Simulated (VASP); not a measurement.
# KNaCl2 (R-3m) in VASP: further runs

Runs on KNaCl2. Level: PBEsol. Tasks: single point.

All numbers are computed with VASP 6.6.1; they aren't measurements. Logs are shortened: lines on timing, memory, paths and dates and some standing lists are left out, and cuts for length are marked.

## 1. The cell of the first run

The structure is trigonal, space group R-3m (No. 166). The conventional cell has a = 4.235 Å, b = 4.235 Å, c = 20.536 Å, α = 90.00°, β = 90.00°, γ = 120.00°. Within 4.1 Å of K (site symmetry -3m) lie 6 Cl at 3.10 Å. Na (site symmetry -3m) has 6 Cl at 2.88 Å within 3.8 Å. Within 3.8 Å of Cl (site symmetry 3m) lie 3 Na at 2.88 Å and 3 K at 3.10 Å.

## 2. Single point, PBEsol (strain +0.015 along x and y, -0.015 along z)

INCAR reads:

```
SYSTEM = KNaCl2
PREC = Accurate
ENCUT = 520
EDIFF = 1E-7
ISMEAR = 0
SIGMA = 0.05
LREAL = .False.
LASPH = .True.
NELM = 80
ALGO = Normal
ISIF = 2
LWAVE = .False.
LCHARG = .False.
GGA = PS
NBANDS = 23
```

KPOINTS reads:

```
regular mesh
0
Gamma
  6 6 6
  0 0 0
```

POSCAR reads:

```
KNaCl2
1.0
    2.1176152556      1.2226057379      6.8452465772
   -2.1176152556      1.2226057379      6.8452465772
    0.0000000000     -2.4452114758      6.8452465772
K Na Cl
1 1 2
Direct
    0.5000000000      0.5000000000      0.5000000000
    0.0000000000      0.0000000000      0.0000000000
    0.7404658000      0.7404658000      0.7404658000
    0.2595342000      0.2595342000      0.2595342000
```

Potentials or basis: VASP PAW PBE potentials, release 64 (K_sv, Na_pv, Cl).

Started as:

```bash
cat potpaw_PBE.64/K_sv/POTCAR potpaw_PBE.64/Na_pv/POTCAR potpaw_PBE.64/Cl/POTCAR > POTCAR
mpirun -np 1 vasp_std > vasp.out
```

OUTCAR:

```text
SYSTEM = KNaCl2
   PREC = Accurate
   ENCUT = 520
   EDIFF = 1E-7
   ISMEAR = 0
   LREAL = .False.
   LASPH = .True.
   NELM = 80
   ISIF = 2
   GGA = PS

 ion  position               nearest neighbor table
   1  0.500  0.500  0.500-   4 3.10   4 3.10   3 3.10   3 3.10   4 3.10   3 3.10
   2  0.000  0.000  0.000-
   3  0.740  0.740  0.740-   1 3.10   1 3.10   1 3.10
   4  0.260  0.260  0.260-   1 3.10   1 3.10   1 3.10

  LATTYP: Found a trigonal (rhomboedric) cell.
 ALAT       =     7.2688692287
 COS(alpha) =     0.8302575766

  Lattice vectors:

 A1 = (   2.1176152556,   1.2226057379,   6.8452465772)
 A2 = (  -2.1176152556,   1.2226057379,   6.8452465772)
 A3 = (   0.0000000000,  -2.4452114758,   6.8452465772)

Analysis of symmetry for initial positions (statically):
=====================================================================
 Subroutine PRICEL returns:
 Original cell was already a primitive cell.

 Routine SETGRP: Setting up the symmetry group for a
 trigonal (rhombohedral) supercell.

 Subroutine GETGRP returns: Found 12 space group operations
 (whereof 12 operations were pure point group operations)
 out of a pool of 12 trial point group operations.

The static configuration has the point symmetry D_3d.

Analysis of symmetry for dynamics (positions and initial velocities):
=====================================================================
 Subroutine PRICEL returns:
 Original cell was already a primitive cell.

 Routine SETGRP: Setting up the symmetry group for a
 trigonal (rhombohedral) supercell.

 Subroutine GETGRP returns: Found 12 space group operations
 (whereof 12 operations were pure point group operations)
 out of a pool of 12 trial point group operations.

The dynamic configuration has the point symmetry D_3d.

 Subroutine INISYM returns: Found 12 space group operations
 (whereof 12 operations are pure point group operations),
 and found     1 'primitive' translations

----------------------------------------------------------------------------------------

                                     Primitive cell

  volume of cell :     106.3344

  direct lattice vectors                    reciprocal lattice vectors
     2.117615256  1.222605738  6.845246577     0.236114657  0.136320861  0.048695592
    -2.117615256  1.222605738  6.845246577    -0.236114657  0.136320861  0.048695592
     0.000000000 -2.445211476  6.845246577     0.000000000 -0.272641722  0.048695592

  length of vectors
     7.268869229  7.268869229  7.268869229     0.276956258  0.276956258  0.276956258

  position of ions in fractional coordinates (direct lattice)
     0.500000000  0.500000000  0.500000000
     0.000000000  0.000000000  0.000000000
     0.740465800  0.740465800  0.740465800
     0.259534200  0.259534200  0.259534200

  ion indices of the primitive-cell ions
   primitive index   ion index
                 1           1
                 2           2
                 3           3
                 4           4

----------------------------------------------------------------------------------------

 KPOINTS: regular mesh

Automatic generation of k-mesh.
 Grid dimensions read from file:
 generate k-points for:    6    6    6

 Generating k-lattice:

  Cartesian coordinates                     Fractional coordinates (reciprocal lattice)
     0.039352443  0.022720143  0.008115932     0.166666667 -0.000000000 -0.000000000
    -0.039352443  0.022720143  0.008115932    -0.000000000  0.166666667 -0.000000000
     0.000000000 -0.045440287  0.008115932    -0.000000000 -0.000000000  0.166666667

  Length of vectors
     0.046159376  0.046159376  0.046159376

  Shift w.r.t. Gamma in fractional coordinates (k-lattice)
     0.000000000  0.000000000  0.000000000

 Subroutine IBZKPT returns following result:
 ===========================================

 Found     32 irreducible k-points:

 Following reciprocal coordinates:
            Coordinates               Weight
  0.000000  0.000000  0.000000      1.000000
  0.166667  0.000000  0.000000      6.000000
  0.333333 -0.000000 -0.000000      6.000000
  0.500000  0.000000  0.000000      3.000000
  0.166667  0.166667  0.000000      6.000000
  0.333333  0.166667  0.000000     12.000000
[... 16 lines left out ...]
  0.500000  0.500000  0.166667      6.000000
 -0.333333  0.500000  0.166667     12.000000
 [... further k-points ...]
   k-points           NKPTS =     32   k-points in BZ     NKDIM =     32   number of bands    NBANDS=     23
   number of dos      NEDOS =    301   number of ions     NIONS =      4
   total plane-waves  NPLWV = 157464
   dimension x,y,z NGX =    54 NGY =   54 NGZ =   54
   dimension x,y,z NGXF=   108 NGYF=  108 NGZF=  108
   ions per type =               1   1   2
   NGX,Y,Z   is equivalent  to a cutoff of  12.35, 12.35, 12.35 a.u.
   NGXF,Y,Z  is equivalent  to a cutoff of  24.70, 24.70, 24.70 a.u.
 SYSTEM =  KNaCl2
   PREC   = accura    normal or accurate (medium, high low for compatibility)
   ISTART =      0    job   : 0-new  1-cont  2-samecut
   ICHARG =      2    charge: 1-file 2-atom 10-const
   ISPIN  =      1    spin polarized calculation?
   LNONCOLLINEAR =      F non collinear calculations
   LSORBIT =      F    spin-orbit coupling
   LASPH  =      T    aspherical Exc in radial PAW
   ENCUT  =  520.0 eV  38.22 Ry    6.18 a.u.  13.52 13.52 13.52*2*pi/ulx,y,z
   NELM   =     80;   NELMIN=  2; NELMDL= -5     # of ELM steps
   EDIFF  = 0.1E-06   stopping-criterion for ELM
   LREAL  =      F    real-space projection
   EDIFFG = 0.1E-05   stopping-criterion for IOM
   NSW    =      0    number of steps for IOM
   IBRION =     -1    ionic relax: 0-MD 1-quasi-New 2-CG
   NFREE  =      0    steps in history (QN), initial steepest desc. (CG)
   ISIF   =      2    stress and relaxation
   ISYM   =      2    0-nonsym 1-usesym 2-fastsym
   POTIM  = 0.5000    time-step for ionic-motion
   TEBEG  =    0.0;   TEEND  =   0.0 temperature during run
   PSTRESS=    0.0 pullay stress
   NELECT =      30.0000    total number of electrons
   NUPDOWN=      -1.0000    fix difference up-down
   EMIN   =  10.00;   EMAX   =-10.00  energy-range for DOS
   EFERMI =   0.00;   METHOD = LEGACY
   ISMEAR =     0;   SIGMA  =   0.05  broadening in eV -4-tet -1-fermi 0-gaus
   EFERMI_NEDOS =   21; number of points for ismear=-14 and -15
   IALGO  =     38    algorithm
   IMIX   =      4    mixing-type and parameters
     AMIX     =   0.40;   BMIX     =  1.00
     AMIX_MAG =   1.60;   BMIX_MAG =  1.00
  volume/ion in A,a.u.               =      26.58       179.40
  Fermi-wavevector in a.u.,A,eV,Ry     =   1.073719  2.029035 15.685782  1.152872
  Thomas-Fermi vector in A             =   2.209526
   LORBIT       =      0    0 simple, 1 ext, 2 COOP (PROOUT), +10 PAW based schemes
   GGA     = PS    functional components
   LHFCALC =     F    Hartree Fock is set to
   AEXX    =    0.0000 exact exchange contribution
   IVDW    =     0    specifies the selected vdW correction
   LEPSILON=     F    determine dielectric tensor
   LRPA    =     F    only Hartree local field effects (RPA)
 non-spin polarized calculation
 Gauss-broadening in eV      SIGMA  =   0.05
  energy-cutoff  :      520.00
  volume of cell :      106.33
 maximum number of plane-waves:      2887
   NGX = 27   NGY = 27   NGZ = 27

 number of electron      29.9999998 magnetization

 Free energy of the ion-electron system (eV)
  ---------------------------------------------------
  ext. energy  EPLUGINS =         0.00000000
  ---------------------------------------------------
  free energy    TOTEN  =       -13.95191205 eV

  energy without entropy =      -13.95191205  energy(sigma->0) =      -13.95191205

 E-fermi :  -1.0884     XC(G=0):  -8.0256

 val. band max:       -1.3160560836   @ k =   0.0000   0.0000   0.0000
 cond. band min:       3.5383968501   @ k =   0.0000   0.0000   0.0000
 fundamental gap:      4.8544529337
 Fermi energy:        -1.0883877039

 k-point     1 :       0.0000    0.0000    0.0000
  band No.  band energies     occupation
      1     -28.4681      2.00000
      2     -22.0934      2.00000
      3     -22.0627      2.00000
      4     -22.0627      2.00000
      5     -13.7223      2.00000
      6     -13.6800      2.00000
[... 15 lines left out ...]
     22       8.6295      0.00000
     23       9.4588      0.00000

 k-point     2 :       0.1667    0.0000    0.0000
  band No.  band energies     occupation
      1     -28.4648      2.00000
      2     -22.0926      2.00000
      3     -22.0656      2.00000
      4     -22.0633      2.00000
      5     -13.7134      2.00000
      6     -13.6347      2.00000
[... 15 lines left out ...]
     22       8.7753      0.00000
     23       9.0146      0.00000

 k-point     3 :       0.3333   -0.0000   -0.0000
  band No.  band energies     occupation
      1     -28.4582      2.00000
      2     -22.0910      2.00000
      3     -22.0715      2.00000
      4     -22.0644      2.00000
      5     -13.6735      2.00000
      6     -13.5645      2.00000
[... 15 lines left out ...]
     22       9.0399      0.00000
     23       9.0901      0.00000

 k-point     4 :       0.5000    0.0000    0.0000
  band No.  band energies     occupation
      1     -28.4549      2.00000
      2     -22.0902      2.00000
      3     -22.0744      2.00000
      4     -22.0650      2.00000
      5     -13.6581      2.00000
      6     -13.5220      2.00000
[... 15 lines left out ...]
     22       9.0522      0.00000
     23       9.1792      0.00000

 k-point     5 :       0.1667    0.1667    0.0000
  band No.  band energies     occupation
      1     -28.4648      2.00000
      2     -22.0926      2.00000
      3     -22.0656      2.00000
      4     -22.0633      2.00000
      5     -13.7345      2.00000
      6     -13.6120      2.00000
[... 15 lines left out ...]
     22       8.5936      0.00000
     23       8.7783      0.00000

 k-point     6 :       0.3333    0.1667    0.0000
  band No.  band energies     occupation
      1     -28.4598      2.00000
      2     -22.0914      2.00000
      3     -22.0695      2.00000
      4     -22.0647      2.00000
      5     -13.6910      2.00000
      6     -13.5747      2.00000
[... 15 lines left out ...]
     22       8.9529      0.00000
     23       9.1270      0.00000

 k-point     7 :       0.5000    0.1667    0.0000
  band No.  band energies     occupation
      1     -28.4549      2.00000
      2     -22.0902      2.00000
      3     -22.0728      2.00000
      4     -22.0666      2.00000
      5     -13.6277      2.00000
      6     -13.5558      2.00000
[... 353 lines left out ...]
     22       9.0180      0.00000
     23       9.2132      0.00000

 k-point    21 :      -0.3333    0.3333    0.1667
  band No.  band energies     occupation
      1     -28.4549      2.00000
      2     -22.0902      2.00000
      3     -22.0728      2.00000
      4     -22.0666      2.00000
      5     -13.6224      2.00000
      6     -13.5624      2.00000
[... 15 lines left out ...]
     22       9.3640      0.00000
     23       9.5514      0.00000

 k-point    22 :      -0.1667    0.3333    0.1667
  band No.  band energies     occupation
      1     -28.4549      2.00000
      2     -22.0902      2.00000
      3     -22.0728      2.00000
      4     -22.0666      2.00000
      5     -13.6630      2.00000
      6     -13.5159      2.00000
[... 15 lines left out ...]
     22       9.4192      0.00000
     23       9.5626      0.00000

 k-point    23 :       0.5000    0.5000    0.1667
  band No.  band energies     occupation
      1     -28.4582      2.00000
      2     -22.0910      2.00000
      3     -22.0715      2.00000
      4     -22.0644      2.00000
      5     -13.6954      2.00000
      6     -13.5425      2.00000
[... 15 lines left out ...]
     22       9.0296      0.00000
     23       9.1111      0.00000

 k-point    24 :      -0.3333    0.5000    0.1667
  band No.  band energies     occupation
      1     -28.4549      2.00000
      2     -22.0902      2.00000
      3     -22.0728      2.00000
      4     -22.0666      2.00000
      5     -13.6441      2.00000
      6     -13.5391      2.00000
[... 15 lines left out ...]
     22       9.2132      0.00000
     23       9.6220      0.00000

 [... further k-points ...]

------------------------ aborting loop because EDIFF is reached ----------------------------------------

  FORCE on cell =-STRESS in cart. coord.  units (eV):
  Direction    XX          YY          ZZ          XY          YZ          ZX
  --------------------------------------------------------------------------------------
  -------------------------------------------------------------------------------------
  Total       -0.3803429     -0.3803429     -0.1483325      0.0000000      0.0000000      0.0000000
  in kB       -5.7307583     -5.7307583     -2.2349769      0.0000000      0.0000000      0.0000000
  external PRESSURE =      -4.5654978 kB  Pullay stress =       0.0000000 kB

 VOLUME and BASIS-vectors are now :
 -----------------------------------------------------------------------------
  energy-cutoff  :      520.00
  volume of cell :      106.33
      direct lattice vectors                 reciprocal lattice vectors
     2.117615256  1.222605738  6.845246577     0.236114657  0.136320861  0.048695592
    -2.117615256  1.222605738  6.845246577    -0.236114657  0.136320861  0.048695592
     0.000000000 -2.445211476  6.845246577     0.000000000 -0.272641722  0.048695592

 POSITION                                       TOTAL-FORCE (eV/Angst)
 -----------------------------------------------------------------------------------
      0.00000      0.00000     10.26787         0.000000     -0.000000     -0.000000
      0.00000      0.00000      0.00000         0.000000      0.000000     -0.000000
      0.00000      0.00000     15.20601         0.000000     -0.000000      0.048072
      0.00000      0.00000      5.32973         0.000000     -0.000000     -0.048072
 -----------------------------------------------------------------------------------
    total drift:                               -0.000000     -0.000000      0.000000

  FREE ENERGIE OF THE ION-ELECTRON SYSTEM (eV)
  ---------------------------------------------------
  free  energy   TOTEN  =       -13.9519120488 eV

  energy  without entropy=      -13.9519120488  energy(sigma->0) =      -13.95191205
```

It took 2.3 min on 1 thread of Intel Xeon Platinum 8488C (Sapphire Rapids), shared host; peak memory 0.39 GiB.

What came out:

```yaml
Free_energy: -13.9519 eV
Pressure: -0.5 GPa
Largest_force: 0.048 eV/Å
Band_gap_on_the_k_mesh: 4.85 eV, direct
```

Forces on the atoms (eV/Å):
```
K    0.000  0.000  0.000
Na   0.000  0.000  0.000
Cl   0.000  0.000  0.048
Cl   0.000  0.000 -0.048
```

Levels at points of the mesh, in eV from the valence-band top:
```csv
k point,band 11,band 12,band 13,band 14,band 15,band 16,band 17,band 18,band 19,band 20
"(0.00, 0.00, 0.00)",-0.41,-0.41,-0.08,-0.08,0.00,4.85,7.13,8.04,8.83,8.83
"(0.50, 0.00, 0.00)",-1.28,-0.70,-0.61,-0.38,-0.27,6.98,7.80,8.21,9.22,9.51
"(0.50, 0.50, 0.00)",-1.21,-0.53,-0.40,-0.35,-0.35,6.64,7.25,7.77,9.46,10.41
"(0.50, 0.50, 0.50)",-0.65,-0.27,-0.27,-0.23,-0.23,6.23,6.23,7.50,9.04,9.04
```

Caveat: the cell differs from its parent crystal (strain +0.015 along x and y, -0.015 along z); the PAW data sets were made with another functional, which shifts forces and pressure a little. A k mesh can miss the band edges.

(Continued in part 2 of 2.)
